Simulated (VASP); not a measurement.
# Mo60S119 (a cell with a defect) in VASP: further runs

The runs below take Mo60S119 (a cell with a defect) through single point, with PBE.

All numbers are computed with VASP 6.6.1; they aren't measurements. Logs are shortened: lines on timing, memory, paths and dates and some standing lists are left out, and cuts for length are marked.

### Step 1. The cell of the first run

The cell holds a defect, 179 atoms: a = 15.612 Å, b = 16.224 Å, c = 12.083 Å, α = 90.00°, β = 90.00°, γ = 90.00°.

### Step 2. Single point, PBE

File INCAR:

```
SYSTEM = Mo60S119
PREC = Accurate
ENCUT = 400
EDIFF = 1E-6
ISMEAR = 0
SIGMA = 0.01
LREAL = Auto
LASPH = .TRUE.
NELM = 120
ALGO = Normal
ISIF = 2
LWAVE = .FALSE.
LCHARG = .FALSE.
GGA = PE
NBANDS = 872
GGA_COMPAT = .FALSE.
LUSENCCL = .FALSE.
```

File KPOINTS:

```
Automatic mesh
0
G
  1 1 1
  0 0 0
```

File POSCAR:

```
Mo60S119
1.0
   15.6116446600      0.0000001422      0.0000000000
   -0.0000001477     16.2240970400      0.0000000000
    0.0000000000      0.0000000000     12.0827026900
Mo S
60 119
Direct
    0.0002309655      0.2222808896      0.2510942424
    0.1004077245      0.0557095772      0.2508537193
    0.0000633523      0.1111313010      0.7499101856
    0.1001215822      0.2778117354      0.7493743095
    0.0004651460      0.5550734427      0.2501235160
    0.1011210331      0.3887861082      0.2505182504
[... 171 lines left out ...]
    0.7997705675      0.7775318701      0.1201930996
    0.9000062688      0.9443476863      0.1205549353
```

Potentials or basis: VASP PAW PBE potentials, release 64 (Mo_sv, S).

On the command line:

```bash
> cat potpaw_PBE.64/Mo_sv/POTCAR potpaw_PBE.64/S/POTCAR > POTCAR
> mpirun -np 1 vasp_gam > vasp.out
```

OUTCAR:

```text
SYSTEM = Mo60S119
   PREC = Accurate
   ENCUT = 400
   EDIFF = 1E-6
   ISMEAR = 0
   LREAL = Auto
   LASPH = .TRUE.
   NELM = 120
   ISIF = 2
   GGA = PE

 ion  position               nearest neighbor table
   1  0.000  0.222  0.251-  68 2.39  63 2.39  67 2.39 163 2.39 159 2.39  64 2.40  54 3.12   2 3.12
                            50 3.13   6 3.13  13 3.13  49 3.13
   2  0.100  0.056  0.251-  91 2.39  63 2.39  67 2.39  84 2.39  80 2.39  87 2.40  14 3.12   1 3.12
                            50 3.13   9 3.13  21 3.13  13 3.13
   3  0.000  0.111  0.750- 157 2.39  62 2.39  61 2.39  66 2.39  65 2.39 161 2.39  52 3.12  60 3.12
                            15 3.12  51 3.12  12 3.12   4 3.12
   4  0.100  0.278  0.749-  61 2.39  74 2.39  89 2.39  85 2.39  70 2.39  65 2.39  19 3.12  16 3.12
                            15 3.12   7 3.12   3 3.12  52 3.12
   5  0.000  0.555  0.250-  71 2.39  75 2.39  72 2.39  76 2.39 167 2.39 171 2.40  54 3.12  10 3.12
                             6 3.12  58 3.13  53 3.14  17 3.15
   6  0.101  0.389  0.251-  68 2.39  64 2.39  71 2.40  75 2.40  99 2.40  95 2.42  13 3.11  17 3.11
                             5 3.12   1 3.13  54 3.14  18 3.16
   7  0.000  0.444  0.749- 165 2.39  74 2.39  69 2.39  73 2.39 169 2.39  70 2.39   8 3.12  56 3.12
                            52 3.12   4 3.12  55 3.12  19 3.12
   8  0.100  0.611  0.749-  97 2.39  69 2.39  78 2.39  73 2.39  82 2.39  93 2.39   7 3.12  23 3.12
                            20 3.12  19 3.12  11 3.12  56 3.12
   9  0.000  0.889  0.251-  84 2.39 175 2.39  79 2.39  83 2.39 179 2.39  80 2.39  21 3.12  58 3.13
                            50 3.13  57 3.13  10 3.13   2 3.13
  10  0.101  0.722  0.250- 107 2.39 103 2.39  72 2.39  76 2.39  79 2.39  83 2.39   5 3.12  21 3.12
                            22 3.12   9 3.13  58 3.13  17 3.14
  11  0.000  0.778  0.750-  77 2.39  82 2.39 173 2.39 177 2.39  78 2.39  81 2.39  56 3.12  59 3.12
                            23 3.12  12 3.12  60 3.12   8 3.12
  12  0.100  0.944  0.750-  77 2.39  62 2.39 105 2.39 101 2.39  81 2.39  66 2.39  24 3.12  11 3.12
                            60 3.12  23 3.12   3 3.12  15 3.12
  13  0.201  0.223  0.251-  68 2.39  64 2.39  87 2.39  91 2.40  92 2.40  88 2.42   6 3.11  25 3.11
                            14 3.12   1 3.13   2 3.13  18 3.15
  14  0.300  0.056  0.250-  87 2.39  91 2.39 111 2.39 115 2.39 108 2.40 104 2.40  26 3.12   2 3.12
                            13 3.12  33 3.13  21 3.13  25 3.14
  15  0.200  0.111  0.750-  62 2.39  86 2.39  89 2.39  90 2.39  66 2.39  85 2.39  27 3.12   4 3.12
                            24 3.12   3 3.12  12 3.12  16 3.12
  16  0.300  0.278  0.749-  85 2.39 109 2.39  98 2.39 113 2.39  89 2.39  94 2.40  28 3.12  31 3.12
                            19 3.12   4 3.12  27 3.12  15 3.12
  17  0.202  0.554  0.248-  96 2.38  95 2.38  99 2.40 100 2.40  76 2.40  72 2.40  18 3.09  29 3.09
                             6 3.11  22 3.11  10 3.14   5 3.15
  18  0.303  0.391  0.245- 122 2.36  92 2.38  99 2.38  88 2.38  95 2.38  29 3.02  30 3.02  17 3.09
                            25 3.09  13 3.15   6 3.16
  19  0.200  0.444  0.749-  70 2.39  98 2.39  93 2.39  97 2.39  74 2.39  94 2.40  20 3.12  31 3.12
                            16 3.12   4 3.12   8 3.12   7 3.12
  20  0.300  0.611  0.749-  93 2.39 120 2.39 102 2.39  97 2.39 106 2.39 117 2.40  19 3.12  31 3.12
                            32 3.12   8 3.12  35 3.12  23 3.12
  21  0.200  0.888  0.251- 108 2.39 104 2.39  80 2.39  84 2.39 107 2.39 103 2.40  33 3.12  10 3.12
                             9 3.12   2 3.13  14 3.13  22 3.14
[... 195 lines left out ...]
 178  0.800  0.778  0.120-  58 2.39  57 2.39  46 2.39
 179  0.900  0.944  0.121-  57 2.39  50 2.39   9 2.39

  LATTYP: Found a simple orthorhombic cell.
 ALAT       =    12.0827026900
 B/A-ratio  =     1.2920656132
 C/A-ratio  =     1.3427539729

  Lattice vectors:

 A1 = (   0.0000000000,   0.0000000000,  12.0827026900)
 A2 = (  15.6116446600,   0.0000001422,   0.0000000000)
 A3 = (  -0.0000001477,  16.2240970400,   0.0000000000)

Analysis of symmetry for initial positions (statically):
=====================================================================
 Subroutine PRICEL returns:
 Original cell was already a primitive cell.

 Routine SETGRP: Setting up the symmetry group for a
 simple orthorhombic supercell.

 Subroutine GETGRP returns: Found  1 space group operations
 (whereof  1 operations were pure point group operations)
 out of a pool of  8 trial point group operations.

The static configuration has the point symmetry C_1 .

Analysis of symmetry for dynamics (positions and initial velocities):
=====================================================================
 Subroutine PRICEL returns:
 Original cell was already a primitive cell.

 Routine SETGRP: Setting up the symmetry group for a
 simple orthorhombic supercell.

 Subroutine GETGRP returns: Found  1 space group operations
 (whereof  1 operations were pure point group operations)
 out of a pool of  8 trial point group operations.

The dynamic configuration has the point symmetry C_1 .

 Subroutine INISYM returns: Found  1 space group operations
 (whereof  1 operations are pure point group operations),
 and found     1 'primitive' translations

----------------------------------------------------------------------------------------

                                     Primitive cell

  volume of cell :    3060.3654

  direct lattice vectors                    reciprocal lattice vectors
    15.611644660  0.000000142  0.000000000     0.064054750  0.000000001 -0.000000000
    -0.000000148 16.224097040  0.000000000    -0.000000001  0.061636712  0.000000000
     0.000000000  0.000000000 12.082702690     0.000000000 -0.000000000  0.082762940

  length of vectors
    15.611644660 16.224097040 12.082702690     0.064054750  0.061636712  0.082762940

  position of ions in fractional coordinates (direct lattice)
     0.000230966  0.222280890  0.251094242
     0.100407725  0.055709577  0.250853719
     0.000063352  0.111131301  0.749910186
     0.100121582  0.277811735  0.749374309
     0.000465146  0.555073443  0.250123516
     0.101121033  0.388786108  0.250518250
[... 103 lines left out ...]
     0.500067321  0.055499682  0.619344658
     0.399991079  0.113009772  0.379454481
   k-points           NKPTS =      1   k-points in BZ     NKDIM =      1   number of bands    NBANDS=    872
   number of dos      NEDOS =    301   number of ions     NIONS =    179
   total plane-waves  NPLWV = 933120
   dimension x,y,z NGX =   108 NGY =  108 NGZ =   80
   dimension x,y,z NGXF=   216 NGYF=  216 NGZF=  160
   ions per type =              60 119
   NGX,Y,Z   is equivalent  to a cutoff of  11.50, 11.07, 11.01 a.u.
   NGXF,Y,Z  is equivalent  to a cutoff of  23.00, 22.13, 22.01 a.u.
 SYSTEM =  Mo60S119
   PREC   = accura    normal or accurate (medium, high low for compatibility)
   ISTART =      0    job   : 0-new  1-cont  2-samecut
   ICHARG =      2    charge: 1-file 2-atom 10-const
   ISPIN  =      1    spin polarized calculation?
   LNONCOLLINEAR =      F non collinear calculations
   LSORBIT =      F    spin-orbit coupling
   LASPH  =      T    aspherical Exc in radial PAW
   ENCUT  =  400.0 eV  29.40 Ry    5.42 a.u.  25.46 26.46 19.70*2*pi/ulx,y,z
   NELM   =    120;   NELMIN=  2; NELMDL= -5     # of ELM steps
   EDIFF  = 0.1E-05   stopping-criterion for ELM
   LREAL  =      T    real-space projection
   EDIFFG = 0.1E-04   stopping-criterion for IOM
   NSW    =      0    number of steps for IOM
   IBRION =     -1    ionic relax: 0-MD 1-quasi-New 2-CG
   NFREE  =      0    steps in history (QN), initial steepest desc. (CG)
   ISIF   =      2    stress and relaxation
   ISYM   =      2    0-nonsym 1-usesym 2-fastsym
   POTIM  = 0.5000    time-step for ionic-motion
   TEBEG  =    0.0;   TEEND  =   0.0 temperature during run
   PSTRESS=    0.0 pullay stress
   NELECT =    1554.0000    total number of electrons
   NUPDOWN=      -1.0000    fix difference up-down
   EMIN   =  10.00;   EMAX   =-10.00  energy-range for DOS
   EFERMI =   0.00;   METHOD = LEGACY
   ISMEAR =     0;   SIGMA  =   0.01  broadening in eV -4-tet -1-fermi 0-gaus
   EFERMI_NEDOS =   21; number of points for ismear=-14 and -15
   IALGO  =     38    algorithm
   IMIX   =      4    mixing-type and parameters
     AMIX     =   0.40;   BMIX     =  1.00
     AMIX_MAG =   1.60;   BMIX_MAG =  1.00
  volume/ion in A,a.u.               =      17.10       115.38
  Fermi-wavevector in a.u.,A,eV,Ry     =   1.306073  2.468120 23.209176  1.705826
  Thomas-Fermi vector in A             =   2.436899
   LORBIT       =      0    0 simple, 1 ext, 2 COOP (PROOUT), +10 PAW based schemes
   GGA     = PE    functional components
   LHFCALC =     F    Hartree Fock is set to
   AEXX    =    0.0000 exact exchange contribution
   IVDW    =     0    specifies the selected vdW correction
   LEPSILON=     F    determine dielectric tensor
   LRPA    =     F    only Hartree local field effects (RPA)
 non-spin polarized calculation
 Gauss-broadening in eV      SIGMA  =   0.01
  energy-cutoff  :      400.00
  volume of cell :     3060.37
 maximum number of plane-waves:     27791
 NGX is ok and might be reduce to   108
   NGX = 51   NGY = 53   NGZ = 39

 number of electron    1554.0000433 magnetization

 Free energy of the ion-electron system (eV)
  ---------------------------------------------------
  ext. energy  EPLUGINS =         0.00000000
  ---------------------------------------------------
  free energy    TOTEN  =     -1296.77372897 eV

  energy without entropy =    -1296.77372897  energy(sigma->0) =    -1296.77372897

 E-fermi :   8.1692     XC(G=0): -11.0797

 val. band max:        8.0664017182   @ k =   0.0000   0.0000   0.0000
 cond. band min:       8.6579863184   @ k =   0.0000   0.0000   0.0000
 fundamental gap:      0.5915846002
 Fermi energy:         8.1692482029

 k-point     1 :       0.0000    0.0000    0.0000
  band No.  band energies     occupation
      1     -53.3968      2.00000
      2     -53.3941      2.00000
      3     -53.3912      2.00000
      4     -53.3871      2.00000
      5     -53.3861      2.00000
      6     -53.3824      2.00000
[... 781 lines left out ...]
    788       9.2012      0.00000
    789       9.2273      0.00000
 [bands above 789 left out]

------------------------ aborting loop because EDIFF is reached ----------------------------------------

  FORCE on cell =-STRESS in cart. coord.  units (eV):
  Direction    XX          YY          ZZ          XY          YZ          ZX
  --------------------------------------------------------------------------------------
  -------------------------------------------------------------------------------------
  Total      116.0844916    116.6337177     92.9085702      0.0091528     -0.0301663     -0.0012869
  in kB       60.7731159     61.0606494     48.6399452      0.0047917     -0.0157928     -0.0006737
  external PRESSURE =      56.8245702 kB  Pullay stress =       0.0000000 kB

 VOLUME and BASIS-vectors are now :
 -----------------------------------------------------------------------------
  energy-cutoff  :      400.00
  volume of cell :     3060.37
      direct lattice vectors                 reciprocal lattice vectors
    15.611644660  0.000000142  0.000000000     0.064054750  0.000000001 -0.000000000
    -0.000000148 16.224097040  0.000000000    -0.000000001  0.061636712  0.000000000
     0.000000000  0.000000000 12.082702690     0.000000000 -0.000000000  0.082762940

 POSITION                                       TOTAL-FORCE (eV/Angst)
 -----------------------------------------------------------------------------------
      0.00361      3.60631      3.03390         0.000719      0.000366     -0.001464
      1.56753      0.90384      3.03099        -0.000041      0.002110     -0.000576
      0.00099      1.80301      9.06094        -0.000098     -0.000419      0.001213
      1.56306      4.50724      9.05447        -0.001180     -0.000037      0.001403
      0.00726      9.00557      3.02217         0.000616      0.000628     -0.002550
      1.57867      6.30770      3.02694        -0.000837     -0.000960     -0.003416
[... 171 lines left out ...]
     12.48573     12.61475      1.45226        -0.000115     -0.000531      0.011978
     14.05058     15.32119      1.45663         0.000152     -0.000095      0.012583
 -----------------------------------------------------------------------------------
    total drift:                               -0.002973      0.006218      0.003040

  FREE ENERGIE OF THE ION-ELECTRON SYSTEM (eV)
  ---------------------------------------------------
  free  energy   TOTEN  =     -1296.7737289718 eV

  energy  without entropy=    -1296.7737289718  energy(sigma->0) =    -1296.77372897
```

Wall time 8.3 min (1 × NVIDIA H100 80GB with 1 thread of AMD EPYC 7R13 (Zen 3), shared host); peak memory 2.3 GiB.

Results:

| Property | Result |
| --- | --- |
| Free energy | -1296.7737 eV |
| Pressure | 5.7 GPa |
| Largest force | 0.017 eV/Å |

Stress tensor (GPa, compression positive):
```
6.08 0.00 0.00
0.00 6.11 0.00
0.00 0.00 4.86
```

Levels at points of the mesh, in eV from the Fermi level:
```csv
k point,band 774,band 775,band 776,band 777,band 778,band 779,band 780,band 781
"(0.00, 0.00, 0.00)",-0.79,-0.79,-0.75,-0.10,0.49,0.50,0.76,0.78
```

Caveat: the k points lie up to 0.52 Å⁻¹ apart.

### Step 3. Single point, PBE

File INCAR:

```
SYSTEM = Mo60S119
PREC = Accurate ; ENCUT = 400
EDIFF = 1E-6 ; ISMEAR = 0
SIGMA = 0.01 ; LREAL = Auto
LASPH = .True. ; NELM = 120
ALGO = Normal ; ISIF = 2
LWAVE = .False. ; LCHARG = .False.
GGA = PE ; NBANDS = 872
GGA_COMPAT = .False. ; LUSENCCL = .False.
```

File KPOINTS:

```
regular mesh
0
Gamma
  1 1 1
  0 0 0
```

Changes to POSCAR since step 2:

```diff
@@ -2,5 +2,5 @@
 1.0
-   15.6116446600      0.0000001422      0.0000000000
-   -0.0000001477     16.2240970400      0.0000000000
-    0.0000000000      0.0000000000     12.0827026900
+   15.6116446604      0.0000001412      0.0000000000
+   -0.0000001467     16.2240970449      0.0000000000
+    0.0000000000      0.0000000000     12.0827026882
 Mo S
```

Potentials or basis: VASP PAW PBE potentials, release 64 (Mo_sv, S).

On the command line:

```bash
> cat potpaw_PBE.64/Mo_sv/POTCAR potpaw_PBE.64/S/POTCAR > POTCAR
> mpirun -np 1 vasp_gam > vasp.out
```

Run time: 6.5 min. Hardware: 1 × NVIDIA H100 80GB with 1 thread of AMD EPYC 7R13 (Zen 3), shared host; peak memory 2.3 GiB.

It converged, with:

```
Free energy   : -1296.7737 eV
Pressure      : 5.7 GPa
Largest force : 0.017 eV/Å
```

Stress tensor (GPa, compression positive):
```
6.08 0.00 0.00
0.00 6.11 0.00
0.00 0.00 4.86
```

Levels at points of the mesh, in eV from the Fermi level:
```csv
k point,band 773,band 774,band 775,band 776,band 777,band 778,band 779,band 780,band 781,band 782
"(0.00, 0.00, 0.00)",-0.90,-0.79,-0.79,-0.75,-0.10,0.49,0.50,0.76,0.78,0.86
```

Caveat: the k points lie up to 0.52 Å⁻¹ apart.
